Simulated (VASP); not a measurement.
# SnF4 (I4/mmm) in VASP: notebook

The runs below take SnF4 through single point, with r2SCAN.

All numbers are computed with VASP 6.6.1; they aren't measurements. Logs are shortened: lines on timing, memory, paths and dates and some standing lists are left out, and cuts for length are marked.

## 1. The cell of the first run

The structure is tetragonal, space group I4/mmm (No. 139). The conventional cell has a = 3.888 Å, b = 3.888 Å, c = 8.247 Å, α = 90.00°, β = 90.00°, γ = 90.00°. Sn (site symmetry 4/mmm) has 6 F at 1.94 to 1.95 Å within 2.6 Å. Within 2.6 Å of F (site symmetry 4mm) lie 1 Sn at 1.95 Å. F (site symmetry mmm) has 2 Sn at 1.94 Å within 2.6 Å.

## 2. Single point, r2SCAN (strain -0.040 along x and y, +0.040 along z)

File POSCAR:

```
SnF4
1.0
   -1.9440000000      1.9440000000      4.1236000000
    1.9440000000     -1.9440000000      4.1236000000
    1.9440000000      1.9440000000     -4.1236000000
Sn F
1 4
Direct
    0.0000000000      0.0000000000      0.0000000000
    0.2370000000      0.2370000000      0.0000000000
    0.7630000000      0.7630000000      0.0000000000
    0.5000000000      0.0000000000      0.5000000000
    0.0000000000      0.5000000000      0.5000000000
```

File INCAR.step1:

```
  PREC = Accurate
  ENCUT = 520
  ISMEAR = 0
  SIGMA = 0.05
  LREAL = F
  LASPH = T
  NELM = 100
  NBANDS = 29
  GGA = PE
  ALGO = Normal
  EDIFF = 1E-4
  LWAVE = T
  LCHARG = F
```

File INCAR.step2:

```
  PREC = Accurate
  ENCUT = 520
  EDIFF = 1E-6
  ISMEAR = 0
  SIGMA = 0.05
  LREAL = F
  LASPH = T
  NELM = 100
  ALGO = Normal
  ISIF = 2
  LWAVE = F
  LCHARG = F
  METAGGA = R2SCAN
  LMIXTAU = T
  NBANDS = 29
  ISTART = 1
```

File KPOINTS:

```
regular mesh
0
Gamma
  8 8 8
```

Potentials or basis: VASP PAW PBE potentials, release 64 (Sn_d, F).

The run is started by

```bash
> cat potpaw_PBE.64/Sn_d/POTCAR potpaw_PBE.64/F/POTCAR > POTCAR
> cp INCAR.step1 INCAR
> mpirun -np 1 vasp_std > vasp.out
> cp INCAR.step2 INCAR
> mpirun -np 1 vasp_std > vasp.out
```

OUTCAR:

```text
PREC = Accurate
   ENCUT = 520
   EDIFF = 1E-6
   ISMEAR = 0
   LREAL = F
   LASPH = T
   NELM = 100
   ISIF = 2
   METAGGA = R2SCAN
   ISTART = 1

 ion  position               nearest neighbor table
   1  0.000  0.000  0.000-   4 1.94   5 1.94   5 1.94   4 1.94   2 1.95   3 1.95
   2  0.237  0.237  0.000-   1 1.95
   3  0.763  0.763  0.000-   1 1.95
   4  0.500  0.000  0.500-   1 1.94   1 1.94
   5  0.000  0.500  0.500-   1 1.94   1 1.94

  LATTYP: Found a body centered tetragonal cell.
 ALAT       =     3.8880000000
 C/A-ratio  =     2.1211934156

  Lattice vectors:

 A1 = (  -1.9440000000,   1.9440000000,   4.1236000000)
 A2 = (   1.9440000000,  -1.9440000000,   4.1236000000)
 A3 = (   1.9440000000,   1.9440000000,  -4.1236000000)

Analysis of symmetry for initial positions (statically):
=====================================================================
 Subroutine PRICEL returns:
 Original cell was already a primitive cell.

 Routine SETGRP: Setting up the symmetry group for a
 body centered tetragonal supercell.

 Subroutine GETGRP returns: Found 16 space group operations
 (whereof 16 operations were pure point group operations)
 out of a pool of 16 trial point group operations.

The static configuration has the point symmetry D_4h.

Analysis of symmetry for dynamics (positions and initial velocities):
=====================================================================
 Subroutine PRICEL returns:
 Original cell was already a primitive cell.

 Routine SETGRP: Setting up the symmetry group for a
 body centered tetragonal supercell.

 Subroutine GETGRP returns: Found 16 space group operations
 (whereof 16 operations were pure point group operations)
 out of a pool of 16 trial point group operations.

The dynamic configuration has the point symmetry D_4h.

 Subroutine INISYM returns: Found 16 space group operations
 (whereof 16 operations are pure point group operations),
 and found     1 'primitive' translations

----------------------------------------------------------------------------------------

                                     Primitive cell

  volume of cell :      62.3346

  direct lattice vectors                    reciprocal lattice vectors
    -1.944000000  1.944000000  4.123600000     0.000000000  0.257201646  0.121253274
     1.944000000 -1.944000000  4.123600000     0.257201646  0.000000000  0.121253274
     1.944000000  1.944000000 -4.123600000     0.257201646  0.257201646  0.000000000

  length of vectors
     4.956041662  4.956041662  4.956041662     0.284350212  0.284350212  0.363738056

  position of ions in fractional coordinates (direct lattice)
     0.000000000  0.000000000  0.000000000
     0.237000000  0.237000000  0.000000000
     0.763000000  0.763000000  0.000000000
     0.500000000  0.000000000  0.500000000
     0.000000000  0.500000000  0.500000000

  ion indices of the primitive-cell ions
   primitive index   ion index
                 1           1
                 2           2
                 3           3
                 4           4
                 5           5

----------------------------------------------------------------------------------------

 KPOINTS: regular mesh

Automatic generation of k-mesh.
 Grid dimensions read from file:
 generate k-points for:    8    8    8

 Generating k-lattice:

  Cartesian coordinates                     Fractional coordinates (reciprocal lattice)
     0.000000000  0.032150206  0.015156659     0.125000000  0.000000000  0.000000000
     0.032150206  0.000000000  0.015156659     0.000000000  0.125000000  0.000000000
     0.032150206  0.032150206  0.000000000     0.000000000  0.000000000  0.125000000

  Length of vectors
     0.035543777  0.035543777  0.045467257

  Shift w.r.t. Gamma in fractional coordinates (k-lattice)
     0.000000000  0.000000000  0.000000000

 Subroutine IBZKPT returns following result:
 ===========================================

 Found     59 irreducible k-points:

 Following reciprocal coordinates:
            Coordinates               Weight
  0.000000  0.000000  0.000000      1.000000
  0.125000  0.000000 -0.000000      8.000000
  0.250000  0.000000 -0.000000      8.000000
  0.375000  0.000000 -0.000000      8.000000
  0.500000  0.000000 -0.000000      4.000000
  0.125000  0.125000 -0.000000      8.000000
[... 16 lines left out ...]
  0.250000  0.125000  0.125000     16.000000
  0.375000  0.125000  0.125000      8.000000
 [... further k-points ...]
   k-points           NKPTS =     59   k-points in BZ     NKDIM =     59   number of bands    NBANDS=     29
   number of dos      NEDOS =    301   number of ions     NIONS =      5
   total plane-waves  NPLWV =  64000
   dimension x,y,z NGX =    40 NGY =   40 NGZ =   40
   dimension x,y,z NGXF=    80 NGYF=   80 NGZF=   80
   ions per type =               1   4
   NGX,Y,Z   is equivalent  to a cutoff of  13.42, 13.42, 13.42 a.u.
   NGXF,Y,Z  is equivalent  to a cutoff of  26.84, 26.84, 26.84 a.u.
 SYSTEM =  unknown system
   PREC   = accura    normal or accurate (medium, high low for compatibility)
   ISTART =      1    job   : 0-new  1-cont  2-samecut
   ICHARG =      0    charge: 1-file 2-atom 10-const
   ISPIN  =      1    spin polarized calculation?
   LNONCOLLINEAR =      F non collinear calculations
   LSORBIT =      F    spin-orbit coupling
   LASPH  =      T    aspherical Exc in radial PAW
   ENCUT  =  520.0 eV  38.22 Ry    6.18 a.u.   9.21  9.21  9.21*2*pi/ulx,y,z
   NELM   =    100;   NELMIN=  2; NELMDL=  0     # of ELM steps
   EDIFF  = 0.1E-05   stopping-criterion for ELM
   LREAL  =      F    real-space projection
   EDIFFG = 0.1E-04   stopping-criterion for IOM
   NSW    =      0    number of steps for IOM
   IBRION =     -1    ionic relax: 0-MD 1-quasi-New 2-CG
   NFREE  =      0    steps in history (QN), initial steepest desc. (CG)
   ISIF   =      2    stress and relaxation
   ISYM   =      2    0-nonsym 1-usesym 2-fastsym
   POTIM  = 0.5000    time-step for ionic-motion
   TEBEG  =    0.0;   TEEND  =   0.0 temperature during run
   PSTRESS=    0.0 pullay stress
   NELECT =      42.0000    total number of electrons
   NUPDOWN=      -1.0000    fix difference up-down
   EMIN   =  10.00;   EMAX   =-10.00  energy-range for DOS
   EFERMI =   0.00;   METHOD = LEGACY
   ISMEAR =     0;   SIGMA  =   0.05  broadening in eV -4-tet -1-fermi 0-gaus
   EFERMI_NEDOS =   21; number of points for ismear=-14 and -15
   IALGO  =     38    algorithm
   IMIX   =      4    mixing-type and parameters
     AMIX     =   0.40;   BMIX     =  1.00
     AMIX_MAG =   1.60;   BMIX_MAG =  1.00
  volume/ion in A,a.u.               =      12.47        84.13
  Fermi-wavevector in a.u.,A,eV,Ry     =   1.435208  2.712150 28.025588  2.059823
  Thomas-Fermi vector in A             =   2.554532
   LORBIT       =      0    0 simple, 1 ext, 2 COOP (PROOUT), +10 PAW based schemes
   METAGGA = R2SCAN    functional components
   LHFCALC =     F    Hartree Fock is set to
   AEXX    =    0.0000 exact exchange contribution
   IVDW    =     0    specifies the selected vdW correction
   LEPSILON=     F    determine dielectric tensor
   LRPA    =     F    only Hartree local field effects (RPA)
 non-spin polarized calculation
 Gauss-broadening in eV      SIGMA  =   0.05
  energy-cutoff  :      520.00
  volume of cell :       62.33
 maximum number of plane-waves:      1696
 NGX is ok and might be reduce to    40
   NGX = 19   NGY = 19   NGZ = 19

 number of electron      42.0000005 magnetization

 Free energy of the ion-electron system (eV)
  ---------------------------------------------------
  ext. energy  EPLUGINS =         0.00000000
  ---------------------------------------------------
  free energy    TOTEN  =       -49.65332638 eV

  energy without entropy =      -49.65332638  energy(sigma->0) =      -49.65332638

 E-fermi :   0.7785     XC(G=0): -10.5893

 val. band max:        0.5649622765   @ k =   0.5000   0.5000  -0.0000
 cond. band min:       4.2119236703   @ k =   0.0000   0.0000   0.0000
 fundamental gap:      3.6469613938
 Fermi energy:         0.7784892633

 k-point     1 :       0.0000    0.0000    0.0000
  band No.  band energies     occupation
      1     -24.6697      2.00000
      2     -24.6664      2.00000
      3     -21.8908      2.00000
      4     -20.4565      2.00000
      5     -19.6991      2.00000
      6     -19.5096      2.00000
[... 21 lines left out ...]
     28      17.1673      0.00000
     29      17.9772      0.00000

 k-point     2 :       0.1250    0.0000   -0.0000
  band No.  band energies     occupation
      1     -24.6667      2.00000
      2     -24.5727      2.00000
      3     -21.8719      2.00000
      4     -20.4854      2.00000
      5     -19.7042      2.00000
      6     -19.5144      2.00000
[... 21 lines left out ...]
     28      17.0017      0.00000
     29      17.9947      0.00000

 k-point     3 :       0.2500    0.0000   -0.0000
  band No.  band energies     occupation
      1     -24.6637      2.00000
      2     -24.3198      2.00000
      3     -21.8251      2.00000
      4     -20.5603      2.00000
      5     -19.7164      2.00000
      6     -19.5264      2.00000
[... 21 lines left out ...]
     28      16.9339      0.00000
     29      18.0573      0.00000

 k-point     4 :       0.3750    0.0000   -0.0000
  band No.  band energies     occupation
      1     -24.6608      2.00000
      2     -24.0206      2.00000
      3     -21.7780      2.00000
      4     -20.6426      2.00000
      5     -19.7286      2.00000
      6     -19.5396      2.00000
[... 21 lines left out ...]
     28      17.2722      0.00000
     29      18.1653      0.00000

 k-point     5 :       0.5000    0.0000   -0.0000
  band No.  band energies     occupation
      1     -24.6596      2.00000
      2     -23.8768      2.00000
      3     -21.7599      2.00000
      4     -20.6795      2.00000
      5     -19.7337      2.00000
      6     -19.6497      2.00000
[... 21 lines left out ...]
     28      17.7097      0.00000
     29      17.7458      0.00000
[... 510 lines left out ...]
     28      16.8826      0.00000
     29      17.6967      0.00000

 k-point    22 :       0.1250    0.1250    0.1250
  band No.  band energies     occupation
      1     -24.3309      2.00000
      2     -24.3004      2.00000
      3     -21.8057      2.00000
      4     -20.5935      2.00000
      5     -19.7342      2.00000
      6     -19.5268      2.00000
[... 21 lines left out ...]
     28      16.8848      0.00000
     29      17.4169      0.00000

 k-point    23 :       0.2500    0.1250    0.1250
  band No.  band energies     occupation
      1     -24.3133      2.00000
      2     -24.0149      2.00000
      3     -21.7746      2.00000
      4     -20.6502      2.00000
      5     -19.7465      2.00000
      6     -19.6944      2.00000
[... 21 lines left out ...]
     28      17.0254      0.00000
     29      17.7522      0.00000

 k-point    24 :       0.3750    0.1250    0.1250
  band No.  band energies     occupation
      1     -24.3116      2.00000
      2     -23.8707      2.00000
      3     -21.7641      2.00000
      4     -20.6755      2.00000
      5     -19.8943      2.00000
      6     -19.7515      2.00000
[... 21 lines left out ...]
     28      17.2421      0.00000
     29      17.8885      0.00000

 [... further k-points ...]

------------------------ aborting loop because EDIFF is reached ----------------------------------------

  FORCE on cell =-STRESS in cart. coord.  units (eV):
  Direction    XX          YY          ZZ          XY          YZ          ZX
  --------------------------------------------------------------------------------------
  -------------------------------------------------------------------------------------
  Total        7.3312927      7.3312927     -4.9187098      0.0000000      0.0000000      0.0000000
  in kB      188.4352270    188.4352270   -126.4249361      0.0000000      0.0000000      0.0000000
  external PRESSURE =      83.4818393 kB  Pullay stress =       0.0000000 kB

 VOLUME and BASIS-vectors are now :
 -----------------------------------------------------------------------------
  energy-cutoff  :      520.00
  volume of cell :       62.33
      direct lattice vectors                 reciprocal lattice vectors
    -1.944000000  1.944000000  4.123600000     0.000000000  0.257201646  0.121253274
     1.944000000 -1.944000000  4.123600000     0.257201646  0.000000000  0.121253274
     1.944000000  1.944000000 -4.123600000     0.257201646  0.257201646  0.000000000

 POSITION                                       TOTAL-FORCE (eV/Angst)
 -----------------------------------------------------------------------------------
      0.00000      0.00000      0.00000         0.000000      0.000000     -0.000000
      0.00000      0.00000      1.95459         0.000000      0.000000     -0.925193
      0.00000      0.00000      6.29261        -0.000000     -0.000000      0.925193
      0.00000      1.94400      0.00000         0.000000      0.000000     -0.000000
      1.94400      0.00000      0.00000         0.000000      0.000000     -0.000000
 -----------------------------------------------------------------------------------
    total drift:                                0.000000      0.000000     -0.000000

  FREE ENERGIE OF THE ION-ELECTRON SYSTEM (eV)
  ---------------------------------------------------
  free  energy   TOTEN  =       -49.6533263788 eV

  energy  without entropy=      -49.6533263788  energy(sigma->0) =      -49.65332638
```

Wall time 4.4 min (1 thread of Intel Xeon 6975P-C (Granite Rapids), shared host); peak memory 0.3 GiB.

What came out:

```yaml
Free_energy: -49.6533 eV
Pressure: 8.3 GPa
Largest_force: 0.925 eV/Å
Band_gap_on_the_k_mesh: 3.65 eV (least direct gap 3.90 eV)
```

Forces in eV/Å, atoms in the order of the input:
```
Sn   0.000  0.000  0.000
F    0.000  0.000 -0.925
F    0.000  0.000  0.925
F    0.000  0.000  0.000
F    0.000  0.000  0.000
```

Caveat: the cell differs from its parent crystal (strain -0.040 along x and y, +0.040 along z); the stress differs along the axes, from -13 to 19 GPa; the PAW data sets were made with another functional, which shifts forces and pressure a little; spin-orbit coupling is left out, which moves the levels of the heavy elements. A k mesh can miss the band edges.

## 3. Single point, r2SCAN (strain +0.000 along x and y, -0.040 along z)

POSCAR: that of step 2 with these lines changed.

```diff
@@ -2,5 +2,5 @@
 1.0
-   -1.9440000000      1.9440000000      4.1236000000
-    1.9440000000     -1.9440000000      4.1236000000
-    1.9440000000      1.9440000000     -4.1236000000
+   -2.0250000000      2.0250000000      3.8064000000
+    2.0250000000     -2.0250000000      3.8064000000
+    2.0250000000      2.0250000000     -3.8064000000
 Sn F
```

File INCAR.step1:

```
SYSTEM = SnF4
ALGO = Normal ; EDIFF = 1E-4
ENCUT = 520 ; GGA = PE
ISMEAR = 0 ; LASPH = .True.
LCHARG = .False. ; LREAL = .False.
LWAVE = .True. ; NBANDS = 29
NELM = 60 ; PREC = Accurate
SIGMA = 0.05
```

File INCAR.step2:

```
SYSTEM = SnF4
ALGO = Normal ; EDIFF = 1E-6
ENCUT = 520 ; ISIF = 2
ISMEAR = 0 ; ISTART = 1
LASPH = .True. ; LCHARG = .True.
LELF = .True. ; LMIXTAU = .True.
LREAL = .False. ; LVHAR = .True.
LWAVE = .False. ; METAGGA = R2SCAN
NBANDS = 29 ; NELM = 60
PREC = Accurate ; SIGMA = 0.05
```

File KPOINTS:

```
k-points
0
Gamma
  8 8 8
  0 0 0
```

Potentials or basis: VASP PAW PBE potentials, release 64 (Sn_d, F).

The run is started by

```bash
> cat potpaw_PBE.64/Sn_d/POTCAR potpaw_PBE.64/F/POTCAR > POTCAR
> cp INCAR.step1 INCAR
> mpirun -np 1 vasp_std > vasp.out
> cp INCAR.step2 INCAR
> mpirun -np 1 vasp_std > vasp.out
```

Wall time 3.2 min (1 thread of Intel Xeon 6975P-C (Granite Rapids), shared host); peak memory 0.26 GiB.

The run converged. Its results:

```
Free energy            : -49.7891 eV
Pressure               : 12.7 GPa
Largest force          : 3.068 eV/Å
Band gap on the k mesh : 5.22 eV (least direct gap 5.50 eV)
```

Forces on the atoms (eV/Å):
```
Sn   0.000  0.000  0.000
F    0.000  0.000  3.068
F    0.000  0.000 -3.068
F    0.000  0.000  0.000
F    0.000  0.000  0.000
```

Stress tensor (GPa, compression positive):
```
 4.34  0.00  0.00
 0.00  4.34  0.00
 0.00  0.00 29.32
```

Levels at points of the mesh, in eV from the valence-band top:
```csv
k point,band 19,band 20,band 21,band 22,band 23,band 24
"(0.00, 0.00, 0.00)",-0.95,-0.27,-0.27,5.22,13.35,14.62
"(0.50, 0.00, 0.00)",-0.75,-0.58,-0.36,8.07,11.14,13.95
"(0.50, 0.50, 0.00)",-0.38,-0.35,0.00,9.93,10.53,11.18
"(0.50, 0.50, 0.50)",-0.95,-0.16,-0.16,6.66,12.19,14.15
```

Caveat: the cell differs from its parent crystal (strain +0.000 along x and y, -0.040 along z); the stress differs along the axes, from 4 to 29 GPa; the PAW data sets were made with another functional, which shifts forces and pressure a little; spin-orbit coupling is left out, which moves the levels of the heavy elements.

## 4. Single point, r2SCAN (strain -0.040 along x and y, +0.080 along z)

POSCAR: that of step 3 with these lines changed.

```diff
@@ -2,5 +2,5 @@
 1.0
-   -2.0250000000      2.0250000000      3.8064000000
-    2.0250000000     -2.0250000000      3.8064000000
-    2.0250000000      2.0250000000     -3.8064000000
+   -1.9440000000      1.9440000000      4.2822000000
+    1.9440000000     -1.9440000000      4.2822000000
+    1.9440000000      1.9440000000     -4.2822000000
 Sn F
```

File INCAR.step1:

```
SYSTEM = SnF4
PREC = Accurate ; ENCUT = 520
ISMEAR = 0 ; SIGMA = 0.05
LREAL = .FALSE. ; LASPH = .TRUE.
NELM = 100 ; NBANDS = 29
GGA = PE ; ALGO = Normal
EDIFF = 1E-4 ; LWAVE = .TRUE.
LCHARG = .FALSE.
```

File INCAR.step2:

```
SYSTEM = SnF4
PREC = Accurate ; ENCUT = 520
EDIFF = 1E-7 ; ISMEAR = 0
SIGMA = 0.05 ; LREAL = .FALSE.
LASPH = .TRUE. ; NELM = 100
ALGO = Normal ; ISIF = 2
LWAVE = .FALSE. ; LCHARG = .FALSE.
METAGGA = R2SCAN ; LMIXTAU = .TRUE.
NBANDS = 29 ; ISTART = 1
```

File KPOINTS:

```
regular mesh
0
G
  8 8 8
  0 0 0
```

The run is started by

```bash
> cat potpaw_PBE.64/Sn_d/POTCAR potpaw_PBE.64/F/POTCAR > POTCAR
> cp INCAR.step1 INCAR
> mpirun -np 1 vasp_std > vasp.out
> cp INCAR.step2 INCAR
> mpirun -np 1 vasp_std > vasp.out
```

Run time: 4.1 min. Hardware: 1 thread of Intel Xeon 6975P-C (Granite Rapids), shared host; peak memory 0.3 GiB.

The run converged. Its results:

* Free energy: -49.3622 eV
* Pressure: 2.9 GPa
* Largest force: 2.113 eV/Å
* Band gap on the k mesh: 2.82 eV (least direct gap 3.05 eV)

Forces on the atoms (eV/Å):
```
Sn   0.000  0.000  0.000
F    0.000  0.000 -2.113
F    0.000  0.000  2.113
F    0.000  0.000  0.000
F    0.000  0.000  0.000
```

Stress tensor (GPa, compression positive):
```
 17.59   0.00   0.00
  0.00  17.59   0.00
  0.00   0.00 -26.35
```

Levels at points of the mesh, in eV from the valence-band top:
```tsv
k point	band 17	band 18	band 19	band 20	band 21	band 22	band 23	band 24	band 25	band 26
(0.00, 0.00, 0.00)	-2.06	-1.49	-1.49	-0.23	-0.23	2.82	11.34	12.85	13.33	13.33
(0.50, 0.00, 0.00)	-1.90	-1.06	-0.90	-0.89	-0.84	5.75	9.45	11.20	12.83	14.10
(0.50, 0.50, 0.00)	-2.09	-1.60	-1.50	-0.15	0.00	7.77	9.03	9.65	10.26	13.64
(0.50, 0.50, 0.50)	-2.25	-1.45	-1.45	-0.18	-0.18	3.92	9.84	11.80	13.93	13.93
```

Caveat: the cell differs from its parent crystal (strain -0.040 along x and y, +0.080 along z); the stress differs along the axes, from -26 to 18 GPa; the PAW data sets were made with another functional, which shifts forces and pressure a little; spin-orbit coupling is left out, which moves the levels of the heavy elements. A k mesh can miss the band edges.

(Continued in part 2 of 2.)
